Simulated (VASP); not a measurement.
# YSe (Fm-3m) in VASP: relaxation of cell and atoms with PBEsol

Aim: the relaxation of cell and atoms of YSe with PBEsol.

Program: VASP 6.6.1. These are calculated values, not measurements. Logs are shortened: lines on timing, memory, paths and dates and some standing lists are left out, and cuts for length are marked.

## 1. The cell of the first run

The structure is cubic, space group Fm-3m (No. 225). Conventional cell: a = 5.703 Å, b = 5.703 Å, c = 5.703 Å, α = 90.00°, β = 90.00°, γ = 90.00°. Within 3.8 Å of Y (site symmetry m-3m) lie 6 Se at 2.85 Å. Se (site symmetry m-3m) has 6 Y at 2.85 Å within 3.8 Å.

## 2. Relaxation of cell and atoms, PBEsol

Input file INCAR:

```
SYSTEM = YSe
PREC     = Accurate       ! precision mode
ENCUT    = 600            ! plane-wave cutoff, eV
EDIFF    = 1E-6           ! SCF threshold, eV
ISMEAR   = -1             ! smearing method
SIGMA    = 0.05           ! smearing width, eV
LREAL    = .FALSE.        ! projectors in reciprocal space
LASPH    = .TRUE.         ! aspherical terms in the spheres
NELM     = 100            ! most SCF steps
ALGO     = Normal         ! electronic algorithm
ISIF     = 3              ! what is computed and relaxed
LWAVE    = .FALSE.        ! write WAVECAR
LCHARG   = .FALSE.        ! write CHGCAR
GGA      = PS             ! functional
IBRION   = 2              ! ionic algorithm
NSW      = 100            ! ionic steps
EDIFFG   = -0.002         ! ionic threshold
```

Input file KPOINTS:

```
regular mesh
0
G
  14 14 14
  0 0 0
```

Input file POSCAR:

```
YSe
1.0
    0.0000000000      2.8515000000      2.8515000000
    2.8515000000      0.0000000000      2.8515000000
    2.8515000000      2.8515000000      0.0000000000
Y Se
1 1
Direct
    0.5000000000      0.5000000000      0.5000000000
    0.0000000000      0.0000000000      0.0000000000
```

Potentials or basis: VASP PAW PBE potentials, release 64 (Y_sv, Se).

The run is started by

```console
$ cat potpaw_PBE.64/Y_sv/POTCAR potpaw_PBE.64/Se/POTCAR > POTCAR
$ mpirun -np 1 vasp_std > vasp.out
```

OUTCAR:

```text
SYSTEM = YSe
   PREC = Accurate
   ENCUT = 600
   EDIFF = 1E-6
   ISMEAR = -1
   LREAL = .FALSE.
   LASPH = .TRUE.
   NELM = 100
   ISIF = 3
   GGA = PS
   IBRION = 2
   NSW = 100
   EDIFFG = -0.002

 ion  position               nearest neighbor table
   1  0.500  0.500  0.500-   2 2.85   2 2.85   2 2.85   2 2.85   2 2.85   2 2.85
   2  0.000  0.000  0.000-   1 2.85   1 2.85   1 2.85   1 2.85   1 2.85   1 2.85

  LATTYP: Found a face centered cubic cell.
 ALAT       =     5.7030000000

  Lattice vectors:

 A1 = (   0.0000000000,   2.8515000000,   2.8515000000)
 A2 = (   2.8515000000,   0.0000000000,   2.8515000000)
 A3 = (   2.8515000000,   2.8515000000,   0.0000000000)

Analysis of symmetry for initial positions (statically):
=====================================================================
 Subroutine PRICEL returns:
 Original cell was already a primitive cell.

 Routine SETGRP: Setting up the symmetry group for a
 face centered cubic supercell.

 Subroutine GETGRP returns: Found 48 space group operations
 (whereof 48 operations were pure point group operations)
 out of a pool of 48 trial point group operations.

The static configuration has the point symmetry O_h .

Analysis of symmetry for dynamics (positions and initial velocities):
=====================================================================
 Subroutine PRICEL returns:
 Original cell was already a primitive cell.

 Routine SETGRP: Setting up the symmetry group for a
 face centered cubic supercell.

 Subroutine GETGRP returns: Found 48 space group operations
 (whereof 48 operations were pure point group operations)
 out of a pool of 48 trial point group operations.

The dynamic configuration has the point symmetry O_h .

 Subroutine INISYM returns: Found 48 space group operations
 (whereof 48 operations are pure point group operations),
 and found     1 'primitive' translations

----------------------------------------------------------------------------------------

                                     Primitive cell

  volume of cell :      46.3714

  direct lattice vectors                    reciprocal lattice vectors
     0.000000000  2.851500000  2.851500000    -0.175346309  0.175346309  0.175346309
     2.851500000  0.000000000  2.851500000     0.175346309 -0.175346309  0.175346309
     2.851500000  2.851500000  0.000000000     0.175346309  0.175346309 -0.175346309

  length of vectors
     4.032629973  4.032629973  4.032629973     0.303708716  0.303708716  0.303708716

  position of ions in fractional coordinates (direct lattice)
     0.500000000  0.500000000  0.500000000
     0.000000000  0.000000000  0.000000000

  ion indices of the primitive-cell ions
   primitive index   ion index
                 1           1
                 2           2

----------------------------------------------------------------------------------------

 KPOINTS: regular mesh

Automatic generation of k-mesh.
 Grid dimensions read from file:
 generate k-points for:   14   14   14

 Generating k-lattice:

  Cartesian coordinates                     Fractional coordinates (reciprocal lattice)
    -0.012524736  0.012524736  0.012524736     0.071428571  0.000000000  0.000000000
     0.012524736 -0.012524736  0.012524736     0.000000000  0.071428571  0.000000000
     0.012524736  0.012524736 -0.012524736     0.000000000  0.000000000  0.071428571

  Length of vectors
     0.021693480  0.021693480  0.021693480

  Shift w.r.t. Gamma in fractional coordinates (k-lattice)
     0.000000000  0.000000000  0.000000000

 Subroutine IBZKPT returns following result:
 ===========================================

 Found    104 irreducible k-points:

 Following reciprocal coordinates:
            Coordinates               Weight
  0.000000  0.000000  0.000000      1.000000
  0.071429  0.000000  0.000000      8.000000
  0.142857  0.000000  0.000000      8.000000
  0.214286  0.000000  0.000000      8.000000
  0.285714  0.000000  0.000000      8.000000
  0.357143  0.000000  0.000000      8.000000
[... 16 lines left out ...]
  0.214286  0.142857  0.000000     24.000000
  0.285714  0.142857  0.000000     24.000000
 [... further k-points ...]
   k-points           NKPTS =    104   k-points in BZ     NKDIM =    104   number of bands    NBANDS=     12
   number of dos      NEDOS =    301   number of ions     NIONS =      2
   total plane-waves  NPLWV =  32768
   dimension x,y,z NGX =    32 NGY =   32 NGZ =   32
   dimension x,y,z NGXF=    64 NGYF=   64 NGZF=   64
   ions per type =               1   1
   NGX,Y,Z   is equivalent  to a cutoff of  13.19, 13.19, 13.19 a.u.
   NGXF,Y,Z  is equivalent  to a cutoff of  26.38, 26.38, 26.38 a.u.
 SYSTEM =  YSe
   PREC   = accura    normal or accurate (medium, high low for compatibility)
   ISTART =      0    job   : 0-new  1-cont  2-samecut
   ICHARG =      2    charge: 1-file 2-atom 10-const
   ISPIN  =      1    spin polarized calculation?
   LNONCOLLINEAR =      F non collinear calculations
   LSORBIT =      F    spin-orbit coupling
   LASPH  =      T    aspherical Exc in radial PAW
   ENCUT  =  600.0 eV  44.10 Ry    6.64 a.u.   8.05  8.05  8.05*2*pi/ulx,y,z
   NELM   =    100;   NELMIN=  2; NELMDL= -5     # of ELM steps
   EDIFF  = 0.1E-05   stopping-criterion for ELM
   LREAL  =      F    real-space projection
   EDIFFG = -.2E-02   stopping-criterion for IOM
   NSW    =    100    number of steps for IOM
   IBRION =      2    ionic relax: 0-MD 1-quasi-New 2-CG
   NFREE  =      1    steps in history (QN), initial steepest desc. (CG)
   ISIF   =      3    stress and relaxation
   ISYM   =      2    0-nonsym 1-usesym 2-fastsym
   POTIM  = 0.5000    time-step for ionic-motion
   TEBEG  =    0.0;   TEEND  =   0.0 temperature during run
   PSTRESS=    0.0 pullay stress
   NELECT =      17.0000    total number of electrons
   NUPDOWN=      -1.0000    fix difference up-down
   EMIN   =  10.00;   EMAX   =-10.00  energy-range for DOS
   EFERMI =   0.00;   METHOD = LEGACY
   ISMEAR =    -1;   SIGMA  =   0.05  broadening in eV -4-tet -1-fermi 0-gaus
   EFERMI_NEDOS =   21; number of points for ismear=-14 and -15
   IALGO  =     38    algorithm
   IMIX   =      4    mixing-type and parameters
     AMIX     =   0.40;   BMIX     =  1.00
     AMIX_MAG =   1.60;   BMIX_MAG =  1.00
  volume/ion in A,a.u.               =      23.19       156.46
  Fermi-wavevector in a.u.,A,eV,Ry     =   1.171677  2.214148 18.678433  1.372826
  Thomas-Fermi vector in A             =   2.308117
   LORBIT       =      0    0 simple, 1 ext, 2 COOP (PROOUT), +10 PAW based schemes
   GGA     = PS    functional components
   LHFCALC =     F    Hartree Fock is set to
   AEXX    =    0.0000 exact exchange contribution
   IVDW    =     0    specifies the selected vdW correction
   LEPSILON=     F    determine dielectric tensor
   LRPA    =     F    only Hartree local field effects (RPA)
 conjugate gradient relaxation of ions
 non-spin polarized calculation
  energy-cutoff  :      600.00
  volume of cell :       46.37
 maximum number of plane-waves:      1572
   NGX = 17   NGY = 17   NGZ = 17

--------------------------------------- Ionic step        1  -------------------------------------------

 number of electron      16.9999999 magnetization

 Free energy of the ion-electron system (eV)
  ---------------------------------------------------
  ext. energy  EPLUGINS =         0.00000000
  ---------------------------------------------------
  free energy    TOTEN  =       -14.38864304 eV

  energy without entropy =      -14.37912296  energy(sigma->0) =      -14.38388300

------------------------ aborting loop because EDIFF is reached ----------------------------------------

  FORCE on cell =-STRESS in cart. coord.  units (eV):
  Direction    XX          YY          ZZ          XY          YZ          ZX
  --------------------------------------------------------------------------------------
  -------------------------------------------------------------------------------------
  Total       -0.1445004     -0.1445004     -0.1445004      0.0000000     -0.0000000     -0.0000000
  in kB       -4.9926326     -4.9926326     -4.9926326      0.0000000     -0.0000000     -0.0000000
  external PRESSURE =      -4.9926326 kB  Pullay stress =       0.0000000 kB
[... 57 lines left out ...]
  energy  without entropy=      -14.3793699714  energy(sigma->0) =      -14.38408365

--------------------------------------- Ionic step        3  -------------------------------------------

 number of electron      16.9999998 magnetization

 Free energy of the ion-electron system (eV)
  ---------------------------------------------------
  ext. energy  EPLUGINS =         0.00000000
  ---------------------------------------------------
  free energy    TOTEN  =       -14.38906725 eV

  energy without entropy =      -14.37959951  energy(sigma->0) =      -14.38433338

 E-fermi :   6.0368     XC(G=0): -10.4561

 val. band max:        6.0367901117   @ k =   0.3571   0.1429   0.0714
 cond. band min:       6.0421086814   @ k =   0.5000   0.2857   0.1429
 fundamental gap:      0.0053185697
 Fermi energy:         6.0368157577

 k-point     1 :       0.0000    0.0000    0.0000
  band No.  band energies     occupation
      1     -37.4283      2.00000
      2     -17.4212      2.00000
      3     -17.4212      2.00000
      4     -17.4212      2.00000
      5      -9.1815      2.00000
      6       3.0693      2.00000
      7       3.0693      2.00000
      8       3.0693      2.00000
      9       5.8088      1.97929
     10       5.8088      1.97929
     11       5.8088      1.97929
     12       6.6169      0.00002
[... 331 lines left out ...]
 k-point    24 :       0.2857    0.1429    0.0000
  band No.  band energies     occupation
      1     -37.4173      2.00000
      2     -17.5767      2.00000
      3     -17.4522      2.00000
      4     -17.4461      2.00000
      5      -8.6281      2.00000
      6       0.4701      2.00000
      7       1.9042      2.00000
      8       2.1290      2.00000
      9       5.3955      1.99999
     10       7.3330      0.00000
     11       7.3721      0.00000
     12       8.1588      0.00000

 [... further k-points ...]
[... 5 lines left out ...]
  --------------------------------------------------------------------------------------
  -------------------------------------------------------------------------------------
  Total       -0.0002635     -0.0002635     -0.0002635      0.0000000     -0.0000000      0.0000000
  in kB       -0.0091576     -0.0091576     -0.0091576      0.0000000     -0.0000000      0.0000000
  external PRESSURE =      -0.0091576 kB  Pullay stress =       0.0000000 kB
[... 17 lines left out ...]
  FREE ENERGIE OF THE ION-ELECTRON SYSTEM (eV)
  ---------------------------------------------------
  free  energy   TOTEN  =       -14.3890672517 eV

  energy  without entropy=      -14.3795995105  energy(sigma->0) =      -14.38433338

 reached required accuracy - stopping structural energy minimisation
```

It took 59 s on 1 thread of Intel Xeon Platinum 8559C (Emerald Rapids), shared host; peak memory 0.26 GiB.

What came out:

| Item | Value |
| --- | --- |
| Free energy | -14.3891 eV |
| Relaxed volume | 23.05 Å³/atom |
| Relaxed cell | a = 4.025 Å, b = 4.025 Å, c = 4.025 Å, α = 60.00°, β = 60.00°, γ = 60.00° |
| Space group after relaxing (to 0.1 Å) | Fm-3m (No. 225) |
| Energy gained by relaxing | 0.2 meV/atom |
| Ionic steps | 3 |
| Pressure after relaxing | 0.0 GPa |
| Band gap on the k mesh | zero (an odd number of electrons rules out a gap without spin polarisation) |

Step by step:
```
step  energy change (eV)  largest force (eV/Å)  pressure (GPa)  volume (Å³)
   1              0.0000                0.0000           -0.50        46.37
   2             -0.0002                0.0000            0.41        45.89
   3             -0.0004                0.0000            0.00        46.10
```

Final structure:
```yaml
crystal:
  lattice:
    - [0.00000, 2.84594, 2.84594]
    - [2.84594, 0.00000, 2.84594]
    - [2.84594, 2.84594, 0.00000]
  atoms:
    - { symbol: Y, position: [0.50000, 0.50000, 0.50000] }
    - { symbol: Se, position: [0.00000, 0.00000, 0.00000] }
```

Caveat: the PAW data sets were made with another functional, which shifts forces and pressure a little.
